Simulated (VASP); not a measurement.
# LuP (Imm2) in VASP: further runs

Runs on LuP. Level: PBEsol. Tasks: single point.

Program: VASP 6.6.1. These are calculated values, not measurements. Logs are shortened: lines on timing, memory, paths and dates and some standing lists are left out, and cuts for length are marked.

## (1) The cell of the first run

The structure is orthorhombic, space group Imm2 (No. 44). Conventional cell: a = 3.906 Å, b = 5.524 Å, c = 3.906 Å, α = 90.00°, β = 90.00°, γ = 90.00°. Within 3.5 Å of Lu (site symmetry mm2) lie 6 P at 2.64 to 2.89 Å. P (site symmetry mm2) has 6 Lu at 2.64 to 2.89 Å within 3.5 Å.

## (2) Single point, PBEsol

Input file INCAR:

```
SYSTEM = LuP
ALGO     = Normal         ! electronic algorithm
EDIFF    = 1E-6           ! SCF threshold, eV
ENCUT    = 520            ! plane-wave cutoff, eV
GGA      = PS             ! functional
ISIF     = 2              ! what is computed and relaxed
ISMEAR   = 1              ! smearing method
LASPH    = .True.         ! aspherical terms in the spheres
LCHARG   = .True.         ! write CHGCAR
LELF     = .True.         ! ELF
LREAL    = .False.        ! projectors in reciprocal space
LVHAR    = .True.       
LWAVE    = .False.        ! write WAVECAR
NBANDS   = 22             ! bands
NELM     = 60             ! most SCF steps
PREC     = Accurate       ! precision mode
SIGMA    = 0.1            ! smearing width, eV
```

Input file KPOINTS:

```
k-points
0
Gamma
  5 5 5
  0 0 0
```

Input file POSCAR:

```
LuP
1.0
    0.0000000000      2.7618570000      2.7618570000
    2.7618570000      0.0000000000      2.7618570000
    2.7618570000      2.7618570000      0.0000000000
Lu P
1 1
Direct
    0.0000000000      0.0000000000      0.0000000000
    0.5000000000      0.5450000000      0.5000000000
```

Potentials or basis: VASP PAW PBE potentials, release 64 (Lu, P).

Started as:

```sh
$ cat potpaw_PBE.64/Lu/POTCAR potpaw_PBE.64/P/POTCAR > POTCAR
$ mpirun -np 1 vasp_std > vasp.out
```

OUTCAR:

```text
SYSTEM = LuP
   EDIFF = 1E-6
   ENCUT = 520
   GGA = PS
   ISIF = 2
   ISMEAR = 1
   LASPH = .True.
   LREAL = .False.
   NELM = 60
   PREC = Accurate

 ion  position               nearest neighbor table
   1  0.000  0.000  0.000-   2 2.64   2 2.64   2 2.77   2 2.77   2 2.89   2 2.89
   2  0.500  0.545  0.500-   1 2.64   1 2.64   1 2.77   1 2.77   1 2.89   1 2.89

  LATTYP: Found a face centered cubic cell.
 ALAT       =     5.5237140000

  Lattice vectors:

 A1 = (   0.0000000000,   2.7618570000,   2.7618570000)
 A2 = (   2.7618570000,   0.0000000000,   2.7618570000)
 A3 = (   2.7618570000,   2.7618570000,   0.0000000000)

Analysis of symmetry for initial positions (statically):
=====================================================================
 Subroutine PRICEL returns:
 Original cell was already a primitive cell.

 Routine SETGRP: Setting up the symmetry group for a
 face centered cubic supercell.

 Subroutine GETGRP returns: Found  4 space group operations
 (whereof  4 operations were pure point group operations)
 out of a pool of 48 trial point group operations.

The static configuration has the point symmetry C_2v.

Analysis of symmetry for dynamics (positions and initial velocities):
=====================================================================
 Subroutine PRICEL returns:
 Original cell was already a primitive cell.

 Routine SETGRP: Setting up the symmetry group for a
 face centered cubic supercell.

 Subroutine GETGRP returns: Found  4 space group operations
 (whereof  4 operations were pure point group operations)
 out of a pool of 48 trial point group operations.

The dynamic configuration has the point symmetry C_2v.

 Subroutine INISYM returns: Found  4 space group operations
 (whereof  4 operations are pure point group operations),
 and found     1 'primitive' translations

----------------------------------------------------------------------------------------

                                     Primitive cell

  volume of cell :      42.1341

  direct lattice vectors                    reciprocal lattice vectors
     0.000000000  2.761857000  2.761857000    -0.181037613  0.181037613  0.181037613
     2.761857000  0.000000000  2.761857000     0.181037613 -0.181037613  0.181037613
     2.761857000  2.761857000  0.000000000     0.181037613  0.181037613 -0.181037613

  length of vectors
     3.905855627  3.905855627  3.905855627     0.313566345  0.313566345  0.313566345

  position of ions in fractional coordinates (direct lattice)
     0.000000000  0.000000000  0.000000000
     0.500000000  0.545000000  0.500000000

  ion indices of the primitive-cell ions
   primitive index   ion index
                 1           1
                 2           2

----------------------------------------------------------------------------------------

 KPOINTS: k-points

Automatic generation of k-mesh.
 Grid dimensions read from file:
 generate k-points for:    5    5    5

 Generating k-lattice:

  Cartesian coordinates                     Fractional coordinates (reciprocal lattice)
    -0.036207523  0.036207523  0.036207523     0.200000000  0.000000000  0.000000000
     0.036207523 -0.036207523  0.036207523     0.000000000  0.200000000  0.000000000
     0.036207523  0.036207523 -0.036207523     0.000000000  0.000000000  0.200000000

  Length of vectors
     0.062713269  0.062713269  0.062713269

  Shift w.r.t. Gamma in fractional coordinates (k-lattice)
     0.000000000  0.000000000  0.000000000

 Subroutine IBZKPT returns following result:
 ===========================================

 Found     27 irreducible k-points:

 Following reciprocal coordinates:
            Coordinates               Weight
  0.000000  0.000000  0.000000      1.000000
  0.200000  0.000000  0.000000      4.000000
  0.000000  0.200000  0.000000      4.000000
  0.400000  0.000000  0.000000      4.000000
  0.000000  0.400000  0.000000      4.000000
  0.200000  0.200000  0.000000      4.000000
[... 16 lines left out ...]
 -0.400000  0.200000 -0.400000      2.000000
 -0.400000  0.400000  0.200000      8.000000
 [... further k-points ...]
   k-points           NKPTS =     27   k-points in BZ     NKDIM =     27   number of bands    NBANDS=     22
   number of dos      NEDOS =    301   number of ions     NIONS =      2
   total plane-waves  NPLWV =  27000
   dimension x,y,z NGX =    30 NGY =   30 NGZ =   30
   dimension x,y,z NGXF=    60 NGYF=   60 NGZF=   60
   ions per type =               1   1
   NGX,Y,Z   is equivalent  to a cutoff of  12.77, 12.77, 12.77 a.u.
   NGXF,Y,Z  is equivalent  to a cutoff of  25.54, 25.54, 25.54 a.u.
 SYSTEM =  LuP
   PREC   = accura    normal or accurate (medium, high low for compatibility)
   ISTART =      0    job   : 0-new  1-cont  2-samecut
   ICHARG =      2    charge: 1-file 2-atom 10-const
   ISPIN  =      1    spin polarized calculation?
   LNONCOLLINEAR =      F non collinear calculations
   LSORBIT =      F    spin-orbit coupling
   LASPH  =      T    aspherical Exc in radial PAW
   ENCUT  =  520.0 eV  38.22 Ry    6.18 a.u.   7.26  7.26  7.26*2*pi/ulx,y,z
   NELM   =     60;   NELMIN=  2; NELMDL= -5     # of ELM steps
   EDIFF  = 0.1E-05   stopping-criterion for ELM
   LREAL  =      F    real-space projection
   EDIFFG = 0.1E-04   stopping-criterion for IOM
   NSW    =      0    number of steps for IOM
   IBRION =     -1    ionic relax: 0-MD 1-quasi-New 2-CG
   NFREE  =      0    steps in history (QN), initial steepest desc. (CG)
   ISIF   =      2    stress and relaxation
   ISYM   =      2    0-nonsym 1-usesym 2-fastsym
   POTIM  = 0.5000    time-step for ionic-motion
   TEBEG  =    0.0;   TEEND  =   0.0 temperature during run
   PSTRESS=    0.0 pullay stress
   NELECT =      30.0000    total number of electrons
   NUPDOWN=      -1.0000    fix difference up-down
   EMIN   =  10.00;   EMAX   =-10.00  energy-range for DOS
   EFERMI =   0.00;   METHOD = LEGACY
   ISMEAR =     1;   SIGMA  =   0.10  broadening in eV -4-tet -1-fermi 0-gaus
   EFERMI_NEDOS =   21; number of points for ismear=-14 and -15
   IALGO  =     38    algorithm
   IMIX   =      4    mixing-type and parameters
     AMIX     =   0.40;   BMIX     =  1.00
     AMIX_MAG =   1.60;   BMIX_MAG =  1.00
  volume/ion in A,a.u.               =      21.07       142.17
  Fermi-wavevector in a.u.,A,eV,Ry     =   1.461854  2.762504 29.075891  2.137018
  Thomas-Fermi vector in A             =   2.578137
   LORBIT       =      0    0 simple, 1 ext, 2 COOP (PROOUT), +10 PAW based schemes
   GGA     = PS    functional components
   LHFCALC =     F    Hartree Fock is set to
   AEXX    =    0.0000 exact exchange contribution
   IVDW    =     0    specifies the selected vdW correction
   LEPSILON=     F    determine dielectric tensor
   LRPA    =     F    only Hartree local field effects (RPA)
 non-spin polarized calculation
 Methfessel and Paxton  Order N= 1 SIGMA  =   0.10
  energy-cutoff  :      520.00
  volume of cell :       42.13
 maximum number of plane-waves:      1149
 NGX is ok and might be reduce to    30
   NGX = 15   NGY = 15   NGZ = 15

 number of electron      29.9999995 magnetization

 Free energy of the ion-electron system (eV)
  ---------------------------------------------------
  ext. energy  EPLUGINS =         0.00000000
  ---------------------------------------------------
  free energy    TOTEN  =       -13.79478135 eV

  energy without entropy =      -13.79427314  energy(sigma->0) =      -13.79461195

 E-fermi :   3.9224     XC(G=0): -11.0848

 val. band max:        3.8897886384   @ k =   0.4000   0.4000   0.0000
 cond. band min:       4.0877738465   @ k =   0.4000   0.0000   0.4000
 fundamental gap:      0.1979852081
 Fermi energy:         3.9223882744

 k-point     1 :       0.0000    0.0000    0.0000
  band No.  band energies     occupation
      1     -51.6419      2.00000
      2     -22.2742      2.00000
      3     -22.2722      2.00000
      4     -22.2645      2.00000
      5      -7.0442      2.00000
      6      -0.4784      2.00000
[... 14 lines left out ...]
     21       8.2580      0.00000
     22      12.6079      0.00000

 k-point     2 :       0.2000    0.0000    0.0000
  band No.  band energies     occupation
      1     -51.6400      2.00000
      2     -22.3362      2.00000
      3     -22.2810      2.00000
      4     -22.2741      2.00000
      5      -6.5007      2.00000
      6      -0.5010      2.00000
[... 14 lines left out ...]
     21      10.3625      0.00000
     22      13.9578      0.00000

 k-point     3 :       0.0000    0.2000    0.0000
  band No.  band energies     occupation
      1     -51.6400      2.00000
      2     -22.3366      2.00000
      3     -22.2793      2.00000
      4     -22.2744      2.00000
      5      -6.5049      2.00000
      6      -0.4990      2.00000
[... 14 lines left out ...]
     21      10.3991      0.00000
     22      13.8587      0.00000

 k-point     4 :       0.4000    0.0000    0.0000
  band No.  band energies     occupation
      1     -51.6369      2.00000
      2     -22.4401      2.00000
      3     -22.2925      2.00000
      4     -22.2859      2.00000
      5      -5.3153      2.00000
      6      -0.7385      2.00000
[... 14 lines left out ...]
     21      11.5043      0.00000
     22      13.3199      0.00000

 k-point     5 :       0.0000    0.4000    0.0000
  band No.  band energies     occupation
      1     -51.6369      2.00000
      2     -22.4391      2.00000
      3     -22.2908      2.00000
      4     -22.2860      2.00000
      5      -5.3300      2.00000
      6      -0.7274      2.00000
[... 417 lines left out ...]
 k-point    22 :       0.4000    0.0000   -0.4000
  band No.  band energies     occupation
      1     -51.6347      2.00000
      2     -22.4043      2.00000
      3     -22.3654      2.00000
      4     -22.3276      2.00000
      5      -5.3478      2.00000
      6      -0.4638      2.00000
[... 14 lines left out ...]
     21      11.1987      0.00000
     22      13.9548      0.00000

 k-point    23 :      -0.4000    0.2000   -0.4000
  band No.  band energies     occupation
      1     -51.6347      2.00000
      2     -22.4043      2.00000
      3     -22.3662      2.00000
      4     -22.3258      2.00000
      5      -5.3515      2.00000
      6      -0.4611      2.00000
[... 14 lines left out ...]
     21      11.2157      0.00000
     22      13.9494      0.00000

 k-point    24 :      -0.4000    0.4000    0.2000
  band No.  band energies     occupation
      1     -51.6350      2.00000
      2     -22.4046      2.00000
      3     -22.3629      2.00000
      4     -22.3180      2.00000
      5      -5.2676      2.00000
      6      -0.4681      2.00000
[... 14 lines left out ...]
     21      11.7744      0.00000
     22      13.9971      0.00000

 [... further k-points ...]
[... 5 lines left out ...]
  --------------------------------------------------------------------------------------
  -------------------------------------------------------------------------------------
  Total       -0.4235069     -0.8533605     -0.4235069      0.0000000      0.0000000     -0.2024594
  in kB      -16.1041401    -32.4496161    -16.1041401      0.0000000      0.0000000     -7.6986568
  external PRESSURE =     -21.5526321 kB  Pullay stress =       0.0000000 kB

 VOLUME and BASIS-vectors are now :
 -----------------------------------------------------------------------------
  energy-cutoff  :      520.00
  volume of cell :       42.13
      direct lattice vectors                 reciprocal lattice vectors
     0.000000000  2.761857000  2.761857000    -0.181037613  0.181037613  0.181037613
     2.761857000  0.000000000  2.761857000     0.181037613 -0.181037613  0.181037613
     2.761857000  2.761857000  0.000000000     0.181037613  0.181037613 -0.181037613

 POSITION                                       TOTAL-FORCE (eV/Angst)
 -----------------------------------------------------------------------------------
      0.00000      0.00000      0.00000         0.689257     -0.000000      0.689257
      2.88614      2.76186      2.88614        -0.689257      0.000000     -0.689257
 -----------------------------------------------------------------------------------
    total drift:                               -0.000013     -0.000000     -0.000013

  FREE ENERGIE OF THE ION-ELECTRON SYSTEM (eV)
  ---------------------------------------------------
  free  energy   TOTEN  =       -13.7947813486 eV

  energy  without entropy=      -13.7942731391  energy(sigma->0) =      -13.79461195
```

Wall time 56 s (1 thread of Intel Xeon 8259CL, shared host); peak memory 0.19 GiB.

What came out:

```
Free energy            : -13.7948 eV
Pressure               : -2.2 GPa
Largest force          : 0.975 eV/Å
Band gap on the k mesh : zero (bands 15 and 16 overlap by 0.49 eV)
```

Forces on the atoms (eV/Å):
```
Lu   0.689  0.000  0.689
P   -0.689  0.000 -0.689
```

Levels at points of the mesh, in eV from the Fermi level:
| k point | band 11 | band 12 | band 13 | band 14 | band 15 | band 16 | band 17 | band 18 | band 19 | band 20 |
| --- | --- | --- | --- | --- | --- | --- | --- | --- | --- | --- |
| (0.00, 0.00, 0.00) | -4.29 | -4.29 | 0.34 | 0.40 | 0.45 | 1.65 | 1.96 | 2.05 | 2.68 | 2.85 |

Caveat: the k points lie up to 0.39 Å⁻¹ apart; the PAW data sets were made with another functional, which shifts forces and pressure a little; spin-orbit coupling is left out, which moves the levels of the heavy elements.

## (3) Single point, PBEsol

Input file INCAR:

```
SYSTEM = LuP
PREC     = Accurate       ! precision mode
ENCUT    = 520            ! plane-wave cutoff, eV
EDIFF    = 1E-6           ! SCF threshold, eV
ISMEAR   = 1              ! smearing method
SIGMA    = 0.1            ! smearing width, eV
LREAL    = .FALSE.        ! projectors in reciprocal space
LASPH    = .TRUE.         ! aspherical terms in the spheres
NELM     = 80             ! most SCF steps
ALGO     = Normal         ! electronic algorithm
ISIF     = 2              ! what is computed and relaxed
LWAVE    = .FALSE.        ! write WAVECAR
LCHARG   = .TRUE.         ! write CHGCAR
GGA      = PS             ! functional
LELF     = .TRUE.         ! ELF
LVHAR    = .TRUE.       
NBANDS   = 22             ! bands
```

Input file KPOINTS:

```
Automatic mesh
0
G
  5 5 5
  0 0 0
```

Changes to POSCAR since step 2:

```diff
@@ -9,2 +9,2 @@
     0.0000000000      0.0000000000      0.0000000000
-    0.5000000000      0.5450000000      0.5000000000
+    0.5000000000      0.5600000000      0.5000000000
```

Potentials or basis: VASP PAW PBE potentials, release 64 (Lu, P).

Started as:

```sh
$ cat potpaw_PBE.64/Lu/POTCAR potpaw_PBE.64/P/POTCAR > POTCAR
$ mpirun -np 1 vasp_std > vasp.out
```

OUTCAR:

```text
SYSTEM = LuP
   PREC = Accurate
   ENCUT = 520
   EDIFF = 1E-6
   ISMEAR = 1
   LREAL = .FALSE.
   LASPH = .TRUE.
   NELM = 80
   ISIF = 2
   GGA = PS

 ion  position               nearest neighbor table
   1  0.000  0.000  0.000-   2 2.60   2 2.60   2 2.77   2 2.77   2 2.93   2 2.93
   2  0.500  0.560  0.500-   1 2.60   1 2.60   1 2.77   1 2.77   1 2.93   1 2.93

  LATTYP: Found a face centered cubic cell.
 ALAT       =     5.5237140000

  Lattice vectors:

 A1 = (   0.0000000000,   2.7618570000,   2.7618570000)
 A2 = (   2.7618570000,   0.0000000000,   2.7618570000)
 A3 = (   2.7618570000,   2.7618570000,   0.0000000000)
[... 189 lines left out ...]
      5      -7.0476      2.00000
      6      -0.4790      2.00000
[... 589 lines left out ...]
     21      11.7374      0.00000
     22      14.0334      0.00000

 [... further k-points ...]
[... 5 lines left out ...]
  --------------------------------------------------------------------------------------
  -------------------------------------------------------------------------------------
  Total       -0.0568504     -0.8867014     -0.0568504     -0.0000000     -0.0000000     -0.3018533
  in kB       -2.1617763    -33.7174277     -2.1617763     -0.0000000     -0.0000000    -11.4781768
  external PRESSURE =     -12.6803268 kB  Pullay stress =       0.0000000 kB

 VOLUME and BASIS-vectors are now :
 -----------------------------------------------------------------------------
  energy-cutoff  :      520.00
  volume of cell :       42.13
      direct lattice vectors                 reciprocal lattice vectors
     0.000000000  2.761857000  2.761857000    -0.181037613  0.181037613  0.181037613
     2.761857000  0.000000000  2.761857000     0.181037613 -0.181037613  0.181037613
     2.761857000  2.761857000  0.000000000     0.181037613  0.181037613 -0.181037613

 POSITION                                       TOTAL-FORCE (eV/Angst)
 -----------------------------------------------------------------------------------
      0.00000      0.00000      0.00000         0.960409      0.000000      0.960409
      2.92757      2.76186      2.92757        -0.960409      0.000000     -0.960409
 -----------------------------------------------------------------------------------
    total drift:                                0.000520      0.000000      0.000520

  FREE ENERGIE OF THE ION-ELECTRON SYSTEM (eV)
  ---------------------------------------------------
  free  energy   TOTEN  =       -13.7257398014 eV

  energy  without entropy=      -13.7249013169  energy(sigma->0) =      -13.72546031
```

Wall time 53 s (1 thread of Intel Xeon 8259CL, shared host); peak memory 0.19 GiB.

Results:

```
Free energy            : -13.7257 eV
Pressure               : -1.3 GPa
Largest force          : 1.358 eV/Å
Band gap on the k mesh : zero (bands 15 and 16 overlap by 0.18 eV)
```

Forces in eV/Å, atoms in the order of the input:
```
Lu   0.960  0.000  0.960
P   -0.960  0.000 -0.960
```

Caveat: the k points lie up to 0.39 Å⁻¹ apart; the PAW data sets were made with another functional, which shifts forces and pressure a little; spin-orbit coupling is left out, which moves the levels of the heavy elements.

(Continued in part 2 of 2.)
